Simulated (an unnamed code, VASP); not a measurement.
## Be48H95 (V_H1): VASP beside the unnamed code

Wanted: the spread between two codes on one cell, functional and k mesh. The cell is taken from a series of runs on this material, whose earlier steps may have relaxed, scaled, displaced or heated it; both programs get it as it stands.

Calculated with the unnamed code; plane waves, with VASP 6.6.1 beside it; PBEsol.

## Step 1: The structure

The cell holds 143 atoms: 48 Be and 95 H. Its edges and angles: a = 12.225 Å, b = 12.225 Å, c = 12.225 Å, α = 141.9°, β = 88.5°, γ = 103.9°. It derives from BeH2 (BeH2 (Ibam)). Nearest the centre at fractional (0.622, 0.447, 0.415): Be27 at 1.21 Å, Be25 at 1.30 Å, H114 at 2.05 Å, H121 at 2.06 Å, H52 at 2.30 Å, H107 at 2.35 Å, H102 at 2.45 Å, H137 at 2.48 Å.

## Step 2: unnamed code: single point, PBEsol

The unnamed code runs on its default PAW (the set named soft_2) files.

With cell and atoms fixed, the geometry can't cause a difference; cores, projectors, grids and the points listed under the comparison can.

input.yaml reads:

```yaml
crystal:
  lattice:
    - [-3.99332615, 8.75735955, 7.53777216]
    - [3.99332615, -8.75735955, 7.53777216]
    - [3.99332615, 8.75735955, -7.53777216]
  atoms:
    - { symbol: Be, position: [0.12545437149, 0.37444851349, 0.25063431524] }
    - { symbol: Be, position: [0.37620520907, 0.12821732393, 0.25220358771] }
[... 1 atom line left out ...]
    - { symbol: Be, position: [0.33482218343, 0.4425426337, 0.27683311581] }
[... 1 atom line left out ...]
    - { symbol: Be, position: [0.42019491079, 0.19522897728, 0.11159564165] }
[... 17 atom lines left out ...]
    - { symbol: Be, position: [0.41611532084, 0.18967235965, 0.60540886987] }
    - { symbol: H, position: [0.28218990616, 0.19601020745, 0.82339888889] }
[... 1 atom line left out ...]
    - { symbol: H, position: [0.37778947329, 0.05278535497, 0.5848158231] }
    - { symbol: H, position: [0.46922530651, 0.29501548874, 0.91362028436] }
    - { symbol: H, position: [0.34035426919, 0.11945359861, 0.96339140635] }
[... 11 atom lines left out ...]
    - { symbol: Be, position: [0.16560913012, 0.55665705074, 0.22324385854] }
[... 1 atom line left out ...]
    - { symbol: H, position: [0.28114215503, 0.69560628506, 0.32383684696] }
    - { symbol: H, position: [0.12931173782, 0.54181175535, 0.32456516179] }
    - { symbol: H, position: [0.3764139749, 0.55273941866, 0.0848826482] }
    - { symbol: H, position: [0.46735871883, 0.79258269924, 0.41349789575] }
    - { symbol: H, position: [0.34209547137, 0.62090299771, 0.46044756997] }
    - { symbol: H, position: [0.08951527189, 0.62800263013, 0.22083094568] }
    - { symbol: H, position: [0.16080997524, 0.88155993115, 0.03973061213] }
[... 1 atom line left out ...]
    - { symbol: H, position: [0.03176107979, 0.70441113336, 0.08328213998] }
    - { symbol: H, position: [0.11989617913, 0.94223791261, 0.41120392399] }
[... 3 atom lines left out ...]
    - { symbol: Be, position: [0.37527739047, 0.62402496819, 0.7486410468] }
[... 8 atom lines left out ...]
    - { symbol: H, position: [0.34235240665, 0.61849802326, 0.95890278714] }
[... 11 atom lines left out ...]
    - { symbol: Be, position: [0.66317227749, 0.05371304073, 0.22401125381] }
[... 5 atom lines left out ...]
    - { symbol: H, position: [0.84039486464, 0.11561029863, 0.45709055767] }
[... 3 atom lines left out ...]
    - { symbol: H, position: [0.53186660173, 0.20779831741, 0.0754072884] }
[... 9 atom lines left out ...]
    - { symbol: H, position: [0.62959832388, 0.04550563042, 0.82690330994] }
    - { symbol: H, position: [0.87886598529, 0.05276126382, 0.58472370123] }
[... 3 atom lines left out ...]
    - { symbol: H, position: [0.6697960689, 0.39855900785, 0.53006579848] }
    - { symbol: H, position: [0.9081485794, 0.36715950916, 0.77535383677] }
    - { symbol: H, position: [0.53107271586, 0.20093579364, 0.57977355904] }
    - { symbol: H, position: [0.62173447285, 0.44489532503, 0.90854721407] }
    - { symbol: H, position: [0.87175974892, 0.45842180208, 0.67505307942] }
    - { symbol: H, position: [0.7178128943, 0.30111283469, 0.66899582618] }
[... 6 atom lines left out ...]
    - { symbol: H, position: [0.7792654049, 0.69469385969, 0.3232028401] }
[... 5 atom lines left out ...]
    - { symbol: H, position: [0.65865578055, 0.87764162925, 0.03883469433] }
    - { symbol: H, position: [0.91172902242, 0.86928007635, 0.27683017432] }
[... 2 atom lines left out ...]
    - { symbol: H, position: [0.86981027729, 0.95526683243, 0.17321714956] }
[... 7 atom lines left out ...]
    - { symbol: H, position: [0.78321475293, 0.69894048374, 0.82569712608] }
    - { symbol: H, position: [0.62439730679, 0.53022119177, 0.8045109541] }
    - { symbol: H, position: [0.88341991768, 0.5571483363, 0.58850100381] }
[... 2 atom lines left out ...]
    - { symbol: H, position: [0.59312766893, 0.63683884181, 0.72039723585] }
    - { symbol: H, position: [0.65698525268, 0.87883469451, 0.54113023245] }
    - { symbol: H, position: [0.90949225737, 0.87082966755, 0.78022429051] }
    - { symbol: H, position: [0.53225009325, 0.70972414219, 0.58850498992] }
    - { symbol: H, position: [0.62128781151, 0.94967880855, 0.91746979954] }
    - { symbol: H, position: [0.87130471523, 0.95726357294, 0.67590530734] }
    - { symbol: H, position: [0.71847142418, 0.80602289083, 0.67880870226] }
  host:
    repeats: [2, 2, 2]
    atoms:
      - { symbol: Be, position: [0.25, 0.75, 0.5] }
      - { symbol: Be, position: [0.75, 0.25, 0.5] }
      # ... 16 more atoms of the perfect host
basis:
  ecutwfc: 420
  xc_grid: 2
hamiltonian:
  xc: pbesol
kpoints:
  mp_grid: { grid: [1, 1, 1] }
magnetization:
  spin_polarized: true
  initial_magnetization: 1
  spin_locking: { lock_magnetization: hard }
scf:
  occupations: { method: fermi_dirac, width: 0.01 }
  max_iter: 100
output:
  forces: true
  charged_corrections:
    epsilon: [3.63, 3.74, 3.59]
    static_epsilon: [4.37, 5.16, 5.26]
    defect_position: [0.621773, 0.447316, 0.415093]
checkpoint:
  read: "../q0_M1.relax_smeared.run"
  write: "../cc1.q0_M1.lm0.25.run"
  compress: false
  write_wavefunctions: false
  write_every: 100000
```

Launch:

```console
$ dft run input.yaml --threads 4 --pin off --max-ram 7536MiB --backend cpu --events-out ev --progress --plain --runs-dir out
```

Numbers of over 12 decimals in the logs are rounded to 6 here.

What it wrote:

```text
Warning: checkpoint.read: the run can stay near the saved state's solution: 143 site(s) moved relative to the saved geometry (max |Δs| = 1.918e-2 fractional); the SCF starts from the saved state under `checkpoint.density_extrapolation: transplant`, in force with no word given; its orbitals are not used off its sites. A run without `checkpoint.read` takes nothing of the state. A lower free energy from it at the same positions (and U, V and field ramp, if any), with starting moments typed, shows a solution that this start missed, and an equal or higher one rules none out (checkpoint.read, Limitations, in the input reference)
Engine: dft, x86_64-unknown-linux-gnu
Pseudopotentials: kind: paw
Pseudopotential: Be, paw, valence charge 2, recommended cutoff 420 eV (normal), Be.paw
Pseudopotential: H, paw, valence charge 1, recommended cutoff 420 eV (normal), H.paw
Functional definition: PBEsol
  exchange = pbesol_x
  correlation = pbesol_c
Crystal: 143 atoms, lattice volume = 1054.414 Å³
Basis set: ecut = 420 eV, 20653 PW (Γ), exchange–correlation on 180×180×180 points (8 copies of the dense FFT grid, shifted against one another)
Bands: 239, of which v1, the nominal top of the filled ones, is band 96 counted from 1 (95 counted from 0)
Symmetry: 1 space group operations
Space group: P1 (ITA 1), of the structure as read, at distance tolerance 1.0e-4 Å
Magnetic group: BNS 1.1 (UNI 1), of the structure as read, at distance tolerance 1.0e-4 Å
k-points: 1
Non-local potential: Be, projectors of the file, l = 0: 2, l = 1: 2, l = 2: 1
Non-local potential: H, projectors of the file, l = 0: 2, l = 1: 1
PAW form: soft (Blöchl's): semilocal exchange-correlation on the pseudo side does not see the compensation charge
PAW frozen core: Be, regenerated for the run's functional, and the local potential with it (the file was generated under x = pbe(κ = 0.804, μ = 0.219515), c = pbe(β = 0.066725))
PAW one-centre angular grid: Be, 110 points (default); XC on 64 Gauss nodes
PAW one-centre angular grid: H, 110 points (default); XC on 64 Gauss nodes
Initial density: read from a saved state, or passed on in memory by an earlier SCF of this step, an earlier step, the calling program or the single point that the run made first, carried with its atoms to this geometry
Starting moments: Σ|m| = 1 μB on 143 of 143 sites; this step starts from the density that it was given
Initial wavefunctions: pseudopotential atomic-orbital guess
Functional: x = pbesol(κ = 0.804, μ = 0.123457), c = pbesol(β = 0.046)
iter 1 solved again at ethr=1.30e-4 eV; its pass at ethr=3.10e-3 eV (dr2=2.49e-1 eV) is discarded
SCF iter   1: F=—  HF=-5823.840675 eV  |F-HF|=—  |Δ(HF+E_count)|=         —  Δρ=3.04e-3 (↑3.04e-3 ↓2.85e-3)  dr2=2.49e-1  dr2_m=1.37e-2  M=1.000 μB ∫|m|=1.072 μB  β_m=0.30  ethr=1.30e-4  ⟨swp⟩=10.5  Hψ=3919  notcnv=0  defer=2
preconditioner: auto → Resta (q_TF=auto, 2.052 Å⁻¹)  ε∞=2.7  [insulator: Δε(μ)=2.546 eV  Ē_g=11.974 eV  σ=0.010 eV  W_gap=1.00  n_scr=150 (ndim 8)  ℏωp=15.8 eV  f_vac=0.000  D(μ)=0.00/eV (n_scr^D=0)  ε∞_Penn≈2.7]
spin=Collinear: Resta preconditioning applied to the charge; magnetization (m = ρ↑ − ρ↓) channel mixes plain (no charge-response kernel on spin).
SCF iter   2: F=—  HF=-5823.827816 eV  |F-HF|=—  |Δ(HF+E_count)|=   1.29e-2  Δρ=2.14e-3 (↑2.14e-3 ↓1.99e-3)  dr2=1.17e-1  dr2_m=7.25e-3  M=1.000 μB ∫|m|=1.070 μB  β_m=0.63  ethr=1.30e-4  ⟨swp⟩=1.5  Hψ=551  notcnv=0  defer=13
SCF iter   3: F=—  HF=-5823.827348 eV  |F-HF|=—  |Δ(HF+E_count)|=   4.68e-4  Δρ=1.55e-4 (↑1.55e-4 ↓1.38e-4)  dr2=6.89e-4  dr2_m=6.36e-5  M=1.000 μB ∫|m|=1.067 μB  β_m=0.76  ethr=6.14e-5  ⟨swp⟩=2.5  Hψ=388  notcnv=0  defer=85
SCF iter   4: F=—  HF=-5823.827816 eV  |F-HF|=—  |Δ(HF+E_count)|=   4.69e-4  Δρ=3.13e-5 (↑3.03e-5 ↓3.13e-5)  dr2=4.28e-5  dr2_m=2.51e-6  M=1.000 μB ∫|m|=1.066 μB  β_m=0.88  ethr=3.61e-7  ⟨swp⟩=2.5  Hψ=403  notcnv=0  defer=274
SCF iter   5: F=—  HF=-5823.827771 eV  |F-HF|=—  |Δ(HF+E_count)|=   4.49e-5  Δρ=4.92e-6 (↑4.92e-6 ↓4.70e-6)  dr2=1.17e-6  dr2_m=3.46e-8  M=1.000 μB ∫|m|=1.065 μB  β_m=0.94  ethr=2.24e-8  ⟨swp⟩=2.0  Hψ=529  notcnv=0  defer=274
SCF iter   6: F=—  HF=-5823.827773 eV  |F-HF|=—  |Δ(HF+E_count)|=   1.60e-6  Δρ=1.08e-6 (↑1.08e-6 ↓1.06e-6)  dr2=6.25e-8  dr2_m=1.92e-9  M=1.000 μB ∫|m|=1.065 μB  β_m=0.94  ethr=5.24e-11  ⟨swp⟩=17.0  Hψ=2957  notcnv=0
SCF iter   7: F=-5823.827773 eV  HF=-5823.827773 eV  |F-HF|=2.62e-9  |Δ(HF+E_count)|=   5.47e-8  Δρ=2.44e-7 (↑2.25e-7 ↓2.44e-7)  dr2=2.67e-9  dr2_m=1.30e-10  M=1.000 μB ∫|m|=1.065 μB  ethr=3.27e-11  ⟨swp⟩=4.0  Hψ=1192  notcnv=0
SCF 1 converged in 7 iterations: F = -5823.827773 eV  dr2 = 2.67e-9
  greatest PAW one-centre occupation: 0.405 electrons in one spin orbital (limit 2), on the Be atom at site 72 (counted from 0), in its partial waves of l = 0
SCF converged after 7 iterations
[...]
atom  64  H     -0.00456630     0.00520002     0.00672721
  atom  65  H      0.00780567     0.01090764     0.00715498
  atom  66  H     -0.00011600    -0.00182102     0.00156383
  atom  67  H      0.00328192     0.00580637     0.00102203
  atom  68  H      0.00124115     0.00585982     0.00683807
  atom  69  H     -0.00643317    -0.00588241    -0.00311347
  atom  70  H      0.00060793    -0.00297347     0.00319020
  atom  71  H      0.00591631     0.00816839     0.00700276
  atom  72  H      0.00300192     0.01248002     0.01166661
  atom  73  Be    -0.88453308    -1.37919124     1.74935010
  atom  74  Be    -0.01151525     0.02542158     0.02342012
  atom  75  Be    -0.29928491     1.48269907    -1.87615401
  atom  76  Be     0.02717547     0.07750090     0.05727228
  atom  77  Be    -0.14213061    -0.09878453     0.31486048
  atom  78  Be     0.00155811     0.01143740     0.01006533
  atom  79  H     -0.00306724    -0.02417864    -0.08776783
  atom  80  H      0.23600160    -0.18667299     0.10486273
  atom  81  H      0.00431928    -0.00284760    -0.01683555
  atom  82  H     -0.00222386    -0.00969123    -0.01217458
  atom  83  H     -0.00536091    -0.01017534    -0.00662167
  atom  84  H      0.75356245    -0.18118472     0.14277567
  atom  85  H     -0.00150628     0.16652477    -0.03974341
  atom  86  H      0.00714949    -0.02236883    -0.00130796
  atom  87  H      0.33126221     0.37079110     0.03316509
[...]
atom 136  H     -0.00187810    -0.00572339    -0.00717079
  atom 137  H     -0.02174841     0.00847624     0.00654162
  atom 138  H     -0.00081386    -0.01245092     0.00809661
  atom 139  H      0.00012387    -0.00785438    -0.00618551
  atom 140  H     -0.01017054     0.00969427     0.01029960
  atom 141  H      0.00148653     0.00131390     0.00974340
  atom 142  H     -0.00266151    -0.00442686    -0.01028984
  atom 143  H     -0.00132816    -0.01208444    -0.01580091
  max |Σ_I F_I| component: 1.11e-5 eV/Å
--- Band table (eV) ---
  k-point 0 ↑: bands = [... 92 lower, -1.0540, -0.9947, -0.9760, 0.2929, 3.9827, 4.2965, 4.3667, 4.3914, ... 139 higher]
  k-point 0 ↓: bands = [... 92 lower, -1.0501, -0.9835, -0.9582, 2.0421, 4.0132, 4.3907, 4.3974, 4.4122, ... 139 higher]
```

Elapsed: 13 s, on 4 threads of Intel Xeon Platinum 8488C (Sapphire Rapids), shared host; peak memory 2.1 GiB.

The column dr2 measures how far the density is from self-consistency, as an energy; F and HF (Harris–Foulkes) agree once it is small.

## Step 3: VASP: single point, PBEsol

The same cell, functional, mesh and smearing now go to VASP, with its own data sets.

Lines of VASP's logs that name or quote its potential files are left out.

INCAR reads:

```
SYSTEM = Be48H95
PREC = Accurate
ENCUT = 520
EDIFF = 1E-06
NELM = 200
ISMEAR = -1
SIGMA = 0.01
LREAL = Auto
ALGO = Normal
GGA = PS
NBANDS = 195
ISPIN = 2
MAGMOM = 0 -0 -0 0 0 -0 0 -0 -0 0 0 0 0 0 0 0 0 -0 0 0 0 0 0 0 0.06 -0 0.06 0 0 -0 0 0 0 0 0 0 0 0 -0 0 0 0 0 0 0 0 -0 0 0 0 0 0 -0 0 -0 0 0 -0 -0 -0 0 0 0 -0 0.01 0 -0 -0 0 0 0 0 0 0 0 0 0 0 -0 0 0 0 0 0 0 -0 -0 0 0 0 0 -0 0 0 0 0 -0 0 -0 0 0 0.01 0 -0 0.01 0 0 0 0 0 0 -0 0 -0 0 0 0 -0 -0 -0 -0 0 0 0 -0 -0 0 0 -0 0 0 -0 0 0 -0 -0 0 -0 0 0 0 0 0
LORBIT = 11
LWAVE = .FALSE.
LCHARG = .FALSE.
ISIF = 2
NUPDOWN = 1
LASPH = .TRUE.
GGA_COMPAT = .FALSE.
```

POSCAR reads:

```
Be48H95
1.0
   -3.9933261508      8.7573595481      7.5377721599
    3.9933261508     -8.7573595481      7.5377721599
    3.9933261508      8.7573595481     -7.5377721599
Be H
48 95
Direct
    0.1254543715      0.3744485135      0.2506343152
    0.3762052091      0.1282173239      0.2522035877
[... 1 atom line left out ...]
    0.3348221834      0.4425426337      0.2768331158
[... 1 atom line left out ...]
    0.4201949108      0.1952289773      0.1115956416
[... 17 atom lines left out ...]
    0.4158746991      0.6933440900      0.6087568327
    0.6208244571      0.3704268666      0.2596949099
[... 1 atom line left out ...]
    0.5835059256      0.3200553645      0.3819355945
    0.8321083557      0.4408402274      0.2784986639
    0.6631722775      0.0537130407      0.2240112538
[... 11 atom lines left out ...]
    0.6642839930      0.5507146265      0.2217002577
[... 1 atom line left out ...]
    0.6253367486      0.8778286181      0.7528030612
    0.8763129334      0.6273718991      0.7513996272
    0.5850899793      0.8101382762      0.8936382469
    0.8344586411      0.9436845891      0.7780881580
    0.6673605394      0.5591057444      0.7156786504
    0.9170580058      0.6945195080      0.6099157333
    0.2818977812      0.1972619307      0.3244278030
[... 1 atom line left out ...]
    0.3786478731      0.0541069416      0.0861792578
    0.4692265404      0.2971523433      0.4172251137
[... 3 atom lines left out ...]
    0.4129565209      0.3736847626      0.2808109221
[... 8 atom lines left out ...]
    0.3403542692      0.1194535986      0.9633914063
[... 11 atom lines left out ...]
    0.3420954714      0.6209029977      0.4604475700
[... 5 atom lines left out ...]
    0.3716502183      0.9596460747      0.1768844255
[... 3 atom lines left out ...]
    0.3779421912      0.5538219651      0.5848366817
[... 9 atom lines left out ...]
    0.7796745499      0.1938324556      0.3221145623
    0.6300633563      0.0356015072      0.3226559456
[... 3 atom lines left out ...]
    0.5865616121      0.1183345349      0.2103617543
    0.6609906703      0.3819119194      0.0373957687
    0.9113784235      0.3719544232      0.2804403421
    0.5318666017      0.2077983174      0.0754072884
    0.8658489344      0.4543004604      0.1749438100
    0.7179464534      0.2989336873      0.1813440154
[... 6 atom lines left out ...]
    0.6697960689      0.3985590079      0.5300657985
[... 5 atom lines left out ...]
    0.7792654049      0.6946938597      0.3232028401
    0.6331217628      0.5440027014      0.3324040969
[... 2 atom lines left out ...]
    0.8406266902      0.6201198562      0.4623436636
[... 7 atom lines left out ...]
    0.7832147529      0.6989404837      0.8256971261
    0.6243973068      0.5302211918      0.8045109541
    0.8834199177      0.5571483363      0.5885010038
[... 2 atom lines left out ...]
    0.5931276689      0.6368388418      0.7203972358
    0.6569852527      0.8788346945      0.5411302324
    0.9094922574      0.8708296676      0.7802242905
    0.5322500932      0.7097241422      0.5885049899
    0.6212878115      0.9496788086      0.9174697995
    0.8713047152      0.9572635729      0.6759053073
    0.7184714242      0.8060228908      0.6788087023
```

KPOINTS reads:

```
Automatic mesh
0
Gamma
1 1 1
0 0 0
```

The projector-augmented-wave data sets are Be and H (PBE family, release 64).

Launch:

```console
$ export OMP_NUM_THREADS=3
$ mpirun -np 1 vasp_gam
```

What it wrote:

```text
[banner, memory and clock lines left out]
running    1 mpi-ranks, on    1 nodes
[...]
Offloading initialized ...    1 GPUs detected
[...]
|                                                                             |
|               ----> ADVICE to this user running VASP <----                  |
|                                                                             |
|     You enforced a specific xc type in the INCAR file but a different       |
|     [... a line on the potential file left out ...]
|     I HOPE YOU KNOW WHAT YOU ARE DOING!                                     |
|                                                                             |

 LDA part: xc-table for (Slater+PW92), standard interpolation
 POSCAR, INCAR and KPOINTS ok, starting setup
[...]
entering main loop
       N       E                     dE             d eps       ncg     rms          rms(c)
DAV:   1     0.647831868012E+03    0.64783E+03   -0.79124E+04   780   0.856E+02
DAV:   2    -0.386879252873E+03   -0.10347E+04   -0.83565E+03  1136   0.181E+02
DAV:   3    -0.528137285285E+03   -0.14126E+03   -0.13826E+03   976   0.570E+01
DAV:   4    -0.531123701612E+03   -0.29864E+01   -0.29786E+01  1016   0.879E+00
[...]
DAV:  14    -0.505208119596E+03   -0.79446E-05   -0.61243E-06  1008   0.510E-03    0.744E-03
DAV:  15    -0.505208125959E+03   -0.63628E-05   -0.48884E-06   896   0.464E-03    0.251E-03
DAV:  16    -0.505208126688E+03   -0.72907E-06   -0.15542E-06   792   0.234E-03
   1 F= -.50520813E+03 E0= -.50520813E+03  d E =-.536907E-11  mag=     1.0000
```

Parts of OUTCAR (step 3):

```text
 magnetization (x)
# of ion       s       p       d       tot
------------------------------------------
    1       -0.000   0.000   0.000   0.000
    2        0.000  -0.000   0.000  -0.000
    3        0.000  -0.000   0.000  -0.000
    4        0.001   0.006   0.000   0.007
    5        0.000   0.000   0.000   0.000
    6       -0.001  -0.005   0.000  -0.006
[...]
141        0.001  -0.000   0.000   0.001
  142        0.000   0.000   0.000   0.000
  143        0.001   0.000   0.000   0.001
--------------------------------------------------
tot          0.190   0.391   0.000   0.581
```

The run ends at a pressure of 0.97 GPa, with forces up to 2.4 eV/Å.

## Step 4: Differences

Known differences besides the potentials themselves: VASP starts from the moments at which the unnamed code ended; the cutoff is 420 eV in the unnamed code and 520 eV in VASP (PREC = Accurate, projectors in real space); the unnamed code makes its cores anew for this functional, VASP keeps those of its PBE data sets; site moments are counted in spheres of each program's own size. Total energies have different zeros and are not compared.

Compared:

| quantity | unnamed code | VASP | difference |
| --- | --- | --- | --- |
| total moment, fixed by the input (μB) | 1.00 | 1.00 | 0.00 |
| moment on Be27 (μB) | 0.06 | 0.25 | -0.18 |
| moment on Be25 (μB) | 0.06 | 0.24 | -0.18 |

Forces on 10 of the 143 atoms, those with the largest forces and the largest differences (eV/Å; atoms numbered as in POSCAR):

| atom | unnamed code x, y, z | VASP x, y, z |
| --- | --- | --- |
| Be25 | -0.885, -1.379, 1.749 | -0.877, -1.376, 1.748 |
| Be27 | -0.299, 1.483, -1.876 | -0.297, 1.481, -1.871 |
| Be29 | -0.142, -0.099, 0.315 | -0.140, -0.100, 0.314 |
| H52 | -0.060, 0.064, 0.336 | -0.049, 0.066, 0.333 |
| H98 | 0.236, -0.187, 0.105 | 0.249, -0.188, 0.102 |
| H102 | 0.754, -0.181, 0.143 | 0.750, -0.188, 0.141 |
| H105 | 0.331, 0.371, 0.033 | 0.321, 0.369, 0.039 |
| H107 | 0.267, -0.135, -0.297 | 0.256, -0.135, -0.301 |
| H116 | -0.008, 0.007, 0.013 | -0.020, 0.007, 0.016 |
| H120 | -0.024, -0.018, -0.043 | -0.012, -0.019, -0.039 |

The forces differ by 5.6 meV/Å r.m.s., which is 3.1 % of the r.m.s. force of 0.178 eV/Å (both taken over all components). The total moments and the pattern agree; the site moments differ because the programs count them in spheres of different size.

## Step 5: What came out

```json
{
  "r.m.s. force difference (single point, PBEsol)": "5.6 meV/Å"
}
```

What this shows: The r.m.s. force difference is 5.6 meV/Å (single point, PBEsol), within the 12 meV/Å picked in this series as the mark of a large difference. How closely two codes agree says nothing of how well the functional describes the real material.

[Lines on the potential files, build, host, timing and source positions are cut from VASP's logs without a mark.]

[Logs are printed without paths, hosts, clocks, repeated set-up lines and the standing remarks that a program may print on its own settings, such as how far it seeks lower states.]

[Hosts, paths, dates, database ids (printed as entryN), source tags and the programs' standing remarks are cut or masked in the printed files.]

[VASP runs that did not converge can be left out without a line of their own.]
